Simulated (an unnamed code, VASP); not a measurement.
**SnAs: VASP beside the unnamed code**

Aim: how closely do two programs agree when they are given the same cell, functional and k mesh?

Main program and level: unnamed code; plane waves, with VASP 6.6.1 beside it; zone-centre phonons at LDA.

The database entry behind the starting cell differs from later determinations by our own check (an axis about 0.7 % short against later determinations), so it need not match the best structure at ambient conditions.

## Step 1: The structure

It takes space group Fm-3m (No. 225, cubic). Conventional cell: a = 5.681 Å, b = 5.681 Å, c = 5.681 Å, α = 90.00°, β = 90.00°, γ = 90.00°. Nearest to Sn lie 6 As at 2.84 Å. As has 6 Sn at 2.84 Å nearest. Farther neighbours are not listed.

## Step 2: unnamed code: zone-centre phonons, LDA

The unnamed code runs on its default PAW (the set named soft_2) files.

Second derivatives magnify differences that forces hide, and they need a tight electronic threshold.

input.yaml

```yaml
crystal:
  lattice:
    - [0.0, 2.8405, 2.8405]
    - [2.8405, 0.0, 2.8405]
    - [2.8405, 2.8405, 0.0]
  atoms:
    - { symbol: Sn, position: [0.0, 0.0, 0.0] }
    - { symbol: As, position: [0.5, 0.5, 0.5] }
hamiltonian:
  xc: lda
  pseudopotentials: { kind: paw }
kpoints:
  mp_grid: { grid: [12, 12, 12] }
scf:
  occupations: { method: methfessel_paxton, width: 0.15 }
phonons:
  method: dfpt
  qpoints: [[0, 0, 0]]
```

The run is started by

```bash
$ dft run input.yaml --threads 4 --pin off --max-ram 9216MiB --backend cpu --events-out ev --progress --plain --runs-dir out
```

Numbers of over 12 decimals in the logs are rounded to 6 here.

The program printed:

```text
Engine: dft, aarch64-unknown-linux-gnu
Pseudopotentials: kind: paw
Pseudopotential: Sn, paw, valence charge 14, recommended cutoff 420 eV (normal), Sn.paw
Pseudopotential: As, paw, valence charge 15, recommended cutoff 420 eV (normal), As.paw
Functional definition: SPW92
  exchange = slater_x
  correlation = pw_c
Crystal: 2 atoms, lattice volume = 45.837 Å³
Basis set: ecut = 420 eV, 893 PW (Γ), exchange–correlation on 54×54×54 points (8 copies of the dense FFT grid, shifted against one another)
Bands: 19, of which v1, the nominal top of the filled ones, is band 15 counted from 1 (14 counted from 0)
Symmetry: 48 space group operations
k-points: 163 of 1728 (irreducible under 8 space group operations, time reversal used)
Non-local potential: Sn, projectors of the file, l = 0: 2, l = 1: 2, l = 2: 2, l = 3: 2
Non-local potential: As, projectors of the file, l = 0: 2, l = 1: 2, l = 2: 3, l = 3: 1
PAW form: soft (Blöchl's): semilocal exchange-correlation on the pseudo side does not see the compensation charge
PAW frozen core: Sn, regenerated for the run's functional, and the local potential with it (the file was generated under x = pbe(κ = 0.804, μ = 0.219515), c = pbe(β = 0.066725))
PAW frozen core: As, regenerated for the run's functional, and the local potential with it (the file was generated under x = pbe(κ = 0.804, μ = 0.219515), c = pbe(β = 0.066725))
PAW one-centre angular grid: Sn, 590 points (default); XC on 64 Gauss nodes
PAW one-centre angular grid: As, 590 points (default); XC on 64 Gauss nodes
Initial density: superposition of atomic densities (neutral atoms: chi_scale 0, normalization atom), corrected by the library's trained network
Initial wavefunctions: pseudopotential atomic-orbital guess
Functional: x = slater, c = lda
SCF iter   1: F=—  HF=-10653.397697 eV  |F-HF|=—  |Δ(HF+E_count)|=         —  Δρ=5.90e-3  dr2=7.91e-3  ethr=1.77e-3  ⟨swp⟩=5.2  Hψ=14528  notcnv=0
preconditioner: auto → none  [insulator: Δε(μ)=0.131 eV  Ē_g=18.386 eV  σ=0.150 eV  W_gap=0.65  n_scr=14 (ndim 8)  ℏωp=23.9 eV  f_vac=0.000  D(μ)=0.36/eV (n_scr^D=0)  ε∞_Penn≈2.7]
SCF iter   2: F=—  HF=-10653.393056 eV  |F-HF|=—  |Δ(HF+E_count)|=   4.64e-3  S|Δr|=    0.00e0  Δρ=2.51e-3  dr2=1.32e-3  ethr=2.73e-5  ⟨swp⟩=2.3  Hψ=6639  notcnv=0
SCF iter   3: F=—  HF=-10653.392655 eV  |F-HF|=—  |Δ(HF+E_count)|=   4.01e-4  S|Δr|=    0.00e0  Δρ=3.95e-4  dr2=1.16e-4  ethr=4.55e-6  ⟨swp⟩=2.0  Hψ=3930  notcnv=0
SCF iter   4: F=—  HF=-10653.392604 eV  |F-HF|=—  |Δ(HF+E_count)|=   5.16e-5  S|Δr|=    0.00e0  Δρ=1.39e-4  dr2=5.09e-6  ethr=3.99e-7  ⟨swp⟩=2.0  Hψ=5437  notcnv=0
SCF iter   5: F=—  HF=-10653.392603 eV  |F-HF|=—  |Δ(HF+E_count)|=   6.49e-7  S|Δr|=    0.00e0  Δρ=3.43e-5  dr2=3.28e-7  ethr=1.75e-8  ⟨swp⟩=2.0  Hψ=4631  notcnv=0
SCF iter   6: F=—  HF=-10653.392603 eV  |F-HF|=—  |Δ(HF+E_count)|=   5.87e-8  S|Δr|=    0.00e0  Δρ=8.02e-6  dr2=1.51e-8  ethr=1.13e-9  ⟨swp⟩=2.0  Hψ=4533  notcnv=0
SCF iter   7: F=—  HF=-10653.392603 eV  |F-HF|=—  |Δ(HF+E_count)|=   5.40e-9  S|Δr|=    0.00e0  Δρ=1.10e-6  dr2=2.71e-10  ethr=5.20e-11  ⟨swp⟩=2.0  Hψ=4087  notcnv=0
SCF iter   8: F=-10653.392603 eV  HF=-10653.392603 eV  |F-HF|=1.82e-12  |Δ(HF+E_count)|=  3.82e-11  S|Δr|=    0.00e0  Δρ=1.72e-7  dr2=6.33e-12  ethr=1.00e-12  ⟨swp⟩=4.6  Hψ=14794  notcnv=0
SCF 1 converged in 8 iterations: F = -10653.392603 eV  dr2 = 6.33e-12
  greatest PAW one-centre occupation: 0.999 electrons in one spin orbital (limit 2), on the As atom at site 1 (counted from 0), in its partial waves of l = 2
DFPT response loops at Γ: preconditioner auto → Kerker (q_TF=auto, 2.528 Å⁻¹) (partly filled bands, converged f_vac=0.000); β = 1.00, the filter's whole step (`scf.mixing.beta` (0.50) is not read by the response loops under this deck's `scf.mixing.preconditioner`; to damp them name `kerker` or `kerker_dos`, under which they read `scf.mixing.beta`, and type it under 1.00, their step now; both keys bind the ground state too); Broyden in place of MSR1
SCF converged after 8 iterations
Stability not checked: this state was not tested for a lower state beside it, because cold or Methfessel-Paxton smearing, or corrected tetrahedra, fill the levels in a way that the test cannot read (fill_not_monotonic; see scf.lower_state_search)
Free energy (F): -10653.392603 eV
Harris-Foulkes:  -10653.392603 eV  (|F-HF|=1.82e-12)
Internal energy: -10653.393137 eV  (E = F + TS)
E sigma→0 (E₀):  -10653.392736 eV
Entropy (-TS):   0.000534 eV (0.267 meV/atom)
Fermi energy:    11.155457 eV
--- Per-component energies (eV) ---
  E_band       = -297.947141
  E_kinetic    = 292.500647
  E_local      = -2453.077358  (includes V_loc(G=0)·N_el)
  E_nonlocal   = -693.295725
  E_hartree    = 1431.572137
  E_xc         = -458.881813
  E_vxc        = -179.340539  (∫ρ·V_xc dr)
  E_paw        = -5748.384305  (= ΣΔE_a)
  E_vpaw       = -127.878386  (= ΣTr[D̂ρ^β])
  E_aug_tail   = 0.000010  (compensation charges beyond the density's cutoff)
  E_ewald      = -3026.326858
  E_core_change = 2.500128  (= ΣΔE_core)
  E_smearing   = 0.000534  (= −TS)
  E_closure    = 0.000000  (closes the sum)
  Σ components = -10653.392603   (vs F -10653.392603, Δ=0.00e0)
--- Band table (eV; the first three rows and the last of 163) ---
  k-point 0: bands = [... 11 lower, 8.4271, 10.0006, 10.0006, 10.0006, 16.6228, 16.6228, 16.6228, 17.2299]
  k-point 1: bands = [... 11 lower, 7.6873, 10.0103, 10.0103, 10.5753, 16.0764, 16.0829, 16.0829, 17.2266]
  k-point 2: bands = [... 11 lower, 6.4312, 10.0480, 10.0480, 11.3151, 15.0986, 15.0986, 15.2582, 17.2661]
  k-point 162: bands = [... 11 lower, 3.9093, 6.1884, 6.1884, 12.0479, 13.2854, 17.1576, 17.1576, 20.0554]
--- Phonons (Γ-DFPT): 2 representative perturbations + reference, on 163 of 1728 k-points (Σ response iterations 5) ---
  k mesh reduced under 8 symmetry operations, with k and −k counted as one. Each operation leaves every solved perturbation unchanged. A smaller set is not used because it would not reduce the number of displacements times k-points to solve
  ASR residual: 3.544e-4 → 0.000e0 eV/Å²; symmetrization residual: 1.462e-6 eV/Å²
  ASR residual per site (eV/Å²): 3.54e-4 5.97e-5
  Γ frequencies (cm⁻¹): 0.00 0.00 0.00 92.42 92.42 92.42
  non-analytic LO–TO correction: not included (Born effective charges unavailable; polar crystals: no LO–TO splitting at Γ)
--- Phonons (arbitrary-q DFPT): 1 explicit q-point ---
  q = [0, 0, 0] (of the zone-centre solve; hermiticity 2.03e-6, symmetrization 1.23e-12): -0.00 0.00 0.00 92.42 92.42 92.42
  sum rule: each row above includes the acoustic sum rule's correction from the zone centre's row sums; it moved no ω² by more than (0.90 cm⁻¹)²
```

The job ended after 11 s (4 threads of Arm Neoverse V1, shared host; peak memory 0.7 GiB; 40 s of CPU time).

## Step 3: VASP: zone-centre phonons, LDA

The same cell, functional (in two slightly different forms), mesh and smearing now go to VASP, with its own data sets and cutoff.

Lines of VASP's logs that name or quote its potential files are left out.

INCAR

```
SYSTEM = SnAs
PREC = Accurate
ENCUT = 450
EDIFF = 1E-08
NELM = 100
ISMEAR = 1
SIGMA = 0.15
LREAL = .FALSE.
ALGO = Normal
GGA = CA
NBANDS = 15
LORBIT = 11
LWAVE = .FALSE.
LCHARG = .FALSE.
KPAR = 2
IBRION = 8
ISIF = 2
```

POSCAR

```
SnAs
1.0
    0.0000000000      2.8405000000      2.8405000000
    2.8405000000      0.0000000000      2.8405000000
    2.8405000000      2.8405000000      0.0000000000
Sn As
1 1
Direct
    0.0000000000      0.0000000000      0.0000000000
    0.5000000000      0.5000000000      0.5000000000
```

KPOINTS

```
Automatic mesh
0
Gamma
12 12 12
0 0 0
```

PAW data sets: Sn_d and As (LDA family, release 64).

The run is started by

```bash
$ mpirun -np 2 vasp_std
```

The program printed:

```text
[banner, memory and clock lines left out]
running    2 mpi-ranks, on    1 nodes
 distrk:  each k-point on    1 cores,    2 groups
 distr:  one band on    1 cores,    1 groups

 POSCAR found type information on POSCAR SnAs
 POSCAR found :  2 types and       2 ions
 LDA part: xc-table for (Slater(with rela. corr.)+CA(PZ))
 , standard interpolation
 POSCAR, INCAR and KPOINTS ok, starting setup
 FFT: planning ... GRIDC
 FFT: planning ... GRID_SOFT
 FFT: planning ... GRID
 WAVECAR not read
 entering main loop
       N       E                     dE             d eps       ncg     rms          rms(c)
DAV:   1     0.109302181366E+03    0.10930E+03   -0.85797E+03  2223   0.145E+03
DAV:   2    -0.166000655598E+01   -0.11096E+03   -0.10805E+03  2328   0.348E+02
DAV:   3    -0.100121580565E+02   -0.83522E+01   -0.83100E+01  2783   0.849E+01
DAV:   4    -0.101899451187E+02   -0.17779E+00   -0.17774E+00  2496   0.136E+01
DAV:   5    -0.101961210965E+02   -0.61760E-02   -0.61758E-02  3170   0.237E+00    0.293E+00
DAV:   6    -0.100848847140E+02    0.11124E+00   -0.19887E-01  3265   0.451E+00    0.174E+00
DAV:   7    -0.100728995371E+02    0.11985E-01   -0.46946E-02  2891   0.155E+00    0.563E-01
DAV:   8    -0.100711569933E+02    0.17425E-02   -0.41225E-03  2756   0.732E-01    0.705E-02
DAV:   9    -0.100711047780E+02    0.52215E-04   -0.34663E-04  2766   0.216E-01    0.628E-02
DAV:  10    -0.100711052781E+02   -0.50008E-06   -0.26512E-05  2629   0.378E-02    0.351E-02
DAV:  11    -0.100711039414E+02    0.13367E-05   -0.64322E-06  3199   0.228E-02    0.103E-02
DAV:  12    -0.100711039920E+02   -0.50597E-07   -0.12878E-06  2867   0.139E-02    0.324E-03
DAV:  13    -0.100711039854E+02    0.66302E-08   -0.40336E-08  2538   0.193E-03
   1 F= -.10071104E+02 E0= -.10071290E+02  d E =0.557982E-03
 Linear response reoptimize wavefunctions to high precision
DAV:   1    -0.100711039673E+02    0.18134E-07   -0.66064E-08  3011   0.307E-03
DAV:   2    -0.100711039677E+02   -0.45247E-09   -0.39234E-09  2496   0.405E-04
DAV:   3    -0.100711039677E+02    0.15007E-10   -0.18135E-11  1556   0.434E-05
 Linear response DOF=           2
 Linear response progress:
  Degree of freedom:   1/  2
       N       E                     dE             d eps       ncg     rms          rms(c)
RMM:   1    -0.214064167514E+00   -0.21406E+00    0.58865E-01  5930   0.123E+01
RMM:   2    -0.220043477973E+00   -0.59793E-02   -0.11627E-02  8595   0.961E-01    0.546E-02
RMM:   3    -0.220084310280E+00   -0.40832E-04   -0.91681E-04  9192   0.253E-01    0.284E-02
RMM:   4    -0.219980462100E+00    0.10385E-03   -0.59879E-05  9387   0.687E-02    0.926E-03
RMM:   5    -0.219961058275E+00    0.19404E-04   -0.83467E-06  9446   0.223E-02    0.289E-03
RMM:   6    -0.219963421411E+00   -0.23631E-05   -0.14479E-06  9663   0.730E-03    0.125E-03
RMM:   7    -0.219964240072E+00   -0.81866E-06   -0.33170E-07  9732   0.284E-03    0.705E-04
RMM:   8    -0.219963246650E+00    0.99342E-06    0.78269E-07  9413   0.120E-03    0.837E-05
RMM:   9    -0.219962837777E+00    0.40887E-06    0.11228E-06  9981   0.563E-04    0.475E-05
RMM:  10    -0.219962880610E+00   -0.42833E-07    0.12524E-06 10352   0.271E-04    0.529E-05
RMM:  11    -0.219962812432E+00    0.68178E-07    0.72154E-07  9919   0.145E-04    0.406E-05
RMM:  12    -0.219962710572E+00    0.10186E-06    0.38827E-07  9787   0.778E-05    0.385E-05
RMM:  13    -0.219962639567E+00    0.71005E-07    0.19371E-07  9676   0.452E-05    0.339E-05
RMM:  14    -0.219962518507E+00    0.12106E-06    0.98414E-08  9527   0.319E-05    0.236E-05
RMM:  15    -0.219962469972E+00    0.48535E-07    0.43522E-08 10106   0.206E-05    0.192E-05
RMM:  16    -0.219962372491E+00    0.97481E-07    0.23934E-08  9881   0.183E-05    0.101E-05
RMM:  17    -0.219962291179E+00    0.81311E-07    0.70308E-09 10372   0.162E-05    0.225E-06
RMM:  18    -0.219962279794E+00    0.11385E-07    0.26265E-09  8899   0.115E-05    0.115E-06
RMM:  19    -0.219962270200E+00    0.95941E-08    0.13156E-09  7254   0.102E-05    0.173E-07
 first order change of Fermi-energy  -0.34292E-03
 force on displaced ion       1 direction 1 :  -1.479   0.000   0.000
 Linear response progress:
  Degree of freedom:   2/  2
       N       E                     dE             d eps       ncg     rms          rms(c)
RMM:   1    -0.432308000116E-01   -0.43231E-01    0.74359E-02 10233   0.103E+00
RMM:   2    -0.441229982326E-01   -0.89220E-03   -0.16777E-03  8899   0.222E-01    0.632E-02
RMM:   3    -0.442524948794E-01   -0.12950E-03   -0.14416E-04  9064   0.630E-02    0.346E-02
RMM:   4    -0.444614952074E-01   -0.20900E-03   -0.28077E-05  9103   0.321E-02    0.572E-03
RMM:   5    -0.444935079250E-01   -0.32013E-04   -0.17026E-06  9226   0.894E-03    0.228E-03
RMM:   6    -0.444827810509E-01    0.10727E-04   -0.10151E-07  9286   0.225E-03    0.983E-04
RMM:   7    -0.444801102530E-01    0.26708E-05   -0.49884E-09  9389   0.615E-04    0.665E-05
RMM:   8    -0.444800080585E-01    0.10219E-06    0.68641E-08  9705   0.153E-04    0.178E-05
RMM:   9    -0.444799509254E-01    0.57133E-07    0.22771E-07  9873   0.497E-05    0.507E-06
RMM:  10    -0.444799544041E-01   -0.34787E-08   -0.83246E-08 10120   0.141E-05    0.277E-06
 first order change of Fermi-energy   0.70732E-03
 force on displaced ion       2 direction 1 :  -1.495   0.000   0.000
 Linear response finished
```

Hardware: 2 MPI ranks of AMD EPYC 7R43 (Zen 3), shared host.

From OUTCAR (step 3):

```text
ion  position               nearest neighbor table
   1  0.000  0.000  0.000-   2 2.84   2 2.84   2 2.84   2 2.84   2 2.84   2 2.84
   2  0.500  0.500  0.500-   1 2.84   1 2.84   1 2.84   1 2.84   1 2.84   1 2.84

  LATTYP: Found a face centered cubic cell.
 ALAT       =     5.6810000000

 Subroutine GETGRP returns: Found 48 space group operations
 (whereof 48 operations were pure point group operations)

The static configuration has the point symmetry O_h .

 Found     72 irreducible k-points:

   k-points           NKPTS =     72   k-points in BZ     NKDIM =     72   number of bands    NBANDS=     15

   dimension x,y,z NGX =    28 NGY =   28 NGZ =   28
   dimension x,y,z NGXF=    56 NGYF=   56 NGZF=   56

   ENCUT  =  450.0 eV  33.07 Ry    5.75 a.u.   6.95  6.95  6.95*2*pi/ulx,y,z

   NELECT =      19.0000    total number of electrons

 k-points in reciprocal lattice and weights: Automatic mesh
   0.00000000  0.00000000  0.00000000       0.001
   0.08333333  0.00000000  0.00000000       0.005
   0.16666667  0.00000000  0.00000000       0.005
   0.25000000  0.00000000  0.00000000       0.005
   0.33333333  0.00000000  0.00000000       0.005
   0.41666667  0.00000000  0.00000000       0.005
   0.50000000  0.00000000  0.00000000       0.002
   0.08333333  0.08333333  0.00000000       0.003
   0.16666667  0.08333333  0.00000000       0.014
[...]
-0.33333333  0.50000000  0.16666667       0.007
  -0.25000000  0.50000000  0.25000000       0.003

 average (electrostatic) potential at core
       1 -99.6489       2 -50.7721

  Total       -0.0888085     -0.0888085     -0.0888085      0.0000000      0.0000000     -0.0000000
  in kB       -3.1042090     -3.1042090     -3.1042090      0.0000000      0.0000000     -0.0000000
  external PRESSURE =      -3.1042090 kB  Pullay stress =       0.0000000 kB

  energy-cutoff  :      450.00
  volume of cell :       45.84
      direct lattice vectors                 reciprocal lattice vectors
     0.000000000  2.840500000  2.840500000    -0.176025348  0.176025348  0.176025348
     2.840500000  0.000000000  2.840500000     0.176025348 -0.176025348  0.176025348
     2.840500000  2.840500000  0.000000000     0.176025348  0.176025348 -0.176025348

 POSITION                                       TOTAL-FORCE (eV/Angst)
 -----------------------------------------------------------------------------------
      0.00000      0.00000      0.00000        -0.000000     -0.000000      0.000000
      2.84050      2.84050      2.84050         0.000000      0.000000     -0.000000
 -----------------------------------------------------------------------------------
    total drift:                               -0.000000      0.000000      0.000000

 Eigenvectors and eigenvalues of the dynamical matrix
 ----------------------------------------------------

   1 f  =    2.814901 THz    17.686546 2PiTHz   93.895000 cm-1    11.641491 meV
             X         Y         Z           dx          dy          dz
      0.000000  0.000000  0.000000     0.619976    0.000000    0.000000
      2.840500  2.840500  2.840500    -0.784621   -0.000000    0.000000

   2 f  =    2.814901 THz    17.686546 2PiTHz   93.895000 cm-1    11.641491 meV
             X         Y         Z           dx          dy          dz
      0.000000  0.000000  0.000000    -0.000000    0.619976   -0.000000
      2.840500  2.840500  2.840500     0.000000   -0.784621    0.000000

   3 f  =    2.814901 THz    17.686546 2PiTHz   93.895000 cm-1    11.641491 meV
             X         Y         Z           dx          dy          dz
      0.000000  0.000000  0.000000     0.000000    0.000000   -0.619976
      2.840500  2.840500  2.840500     0.000000    0.000000    0.784621

   4 f/i=    0.007402 THz     0.046510 2PiTHz    0.246915 cm-1     0.030614 meV
             X         Y         Z           dx          dy          dz
      0.000000  0.000000  0.000000    -0.724510    0.272104   -0.129131
      2.840500  2.840500  2.840500    -0.572478    0.215006   -0.102034

   5 f/i=    0.007402 THz     0.046510 2PiTHz    0.246915 cm-1     0.030614 meV
             X         Y         Z           dx          dy          dz
      0.000000  0.000000  0.000000     0.152890    0.042426   -0.768411
      2.840500  2.840500  2.840500     0.120807    0.033523   -0.607167

   6 f/i=    0.007402 THz     0.046510 2PiTHz    0.246915 cm-1     0.030614 meV
             X         Y         Z           dx          dy          dz
      0.000000  0.000000  0.000000    -0.259500   -0.734704   -0.092197
      2.840500  2.840500  2.840500    -0.205046   -0.580533   -0.072851

 ELASTIC MODULI CONTR FROM IONIC RELAXATION (kBar)
 Direction    XX          YY          ZZ          XY          YZ          ZX
 --------------------------------------------------------------------------------
 XX           0.0000      0.0000      0.0000      0.0000      0.0000      0.0000
 YY           0.0000      0.0000      0.0000      0.0000      0.0000      0.0000
 ZZ           0.0000      0.0000      0.0000      0.0000      0.0000      0.0000
 XY           0.0000      0.0000      0.0000      0.0000      0.0000      0.0000
 YZ           0.0000      0.0000      0.0000      0.0000      0.0000      0.0000
 ZX           0.0000      0.0000      0.0000      0.0000      0.0000      0.0000
 --------------------------------------------------------------------------------
```

This run has no spin polarisation. Its electron count is odd, so without a moment it is a metal by construction. Energies printed during the response cycles are not total energies of the cell.

## Step 4: Comparison

Known differences besides the PAW data sets themselves: the two LDA forms differ slightly; the data sets hold 29 valence electrons in the unnamed code (default PAW (the set named soft_2) files) and 19 in VASP; the cutoff is 420 eV in the unnamed code and 450 eV in VASP; the unnamed code makes its cores anew for this functional, VASP keeps those of its LDA data sets. Total energies have different zeros and are not compared.

Compared:

| quantity | unnamed code | VASP | difference |
| --- | --- | --- | --- |
| mode 4 to 6 (cm⁻¹) | 92.4 | 93.9 | -1.57 % |

## Step 5: Results

* difference in mode 4 to 6 (zone-centre phonons, LDA): -1.6 %

What this shows: The difference in mode 4 to 6 is -1.6 % (zone-centre phonons, LDA), within the 3 % picked in this series as the mark of a large difference. Differences of this kind measure data sets and numerical settings, not the functional's error against experiment.

[Lines on the potential files, build, host, timing and source positions are cut from VASP's logs without a mark.]

[Logs are printed without paths, hosts, clocks, repeated set-up lines and the standing remarks that a program may print on its own settings, such as how far it seeks lower states.]

[Hosts, paths, dates, database ids (printed as entryN), source tags and the programs' standing remarks are cut or masked in the printed files.]
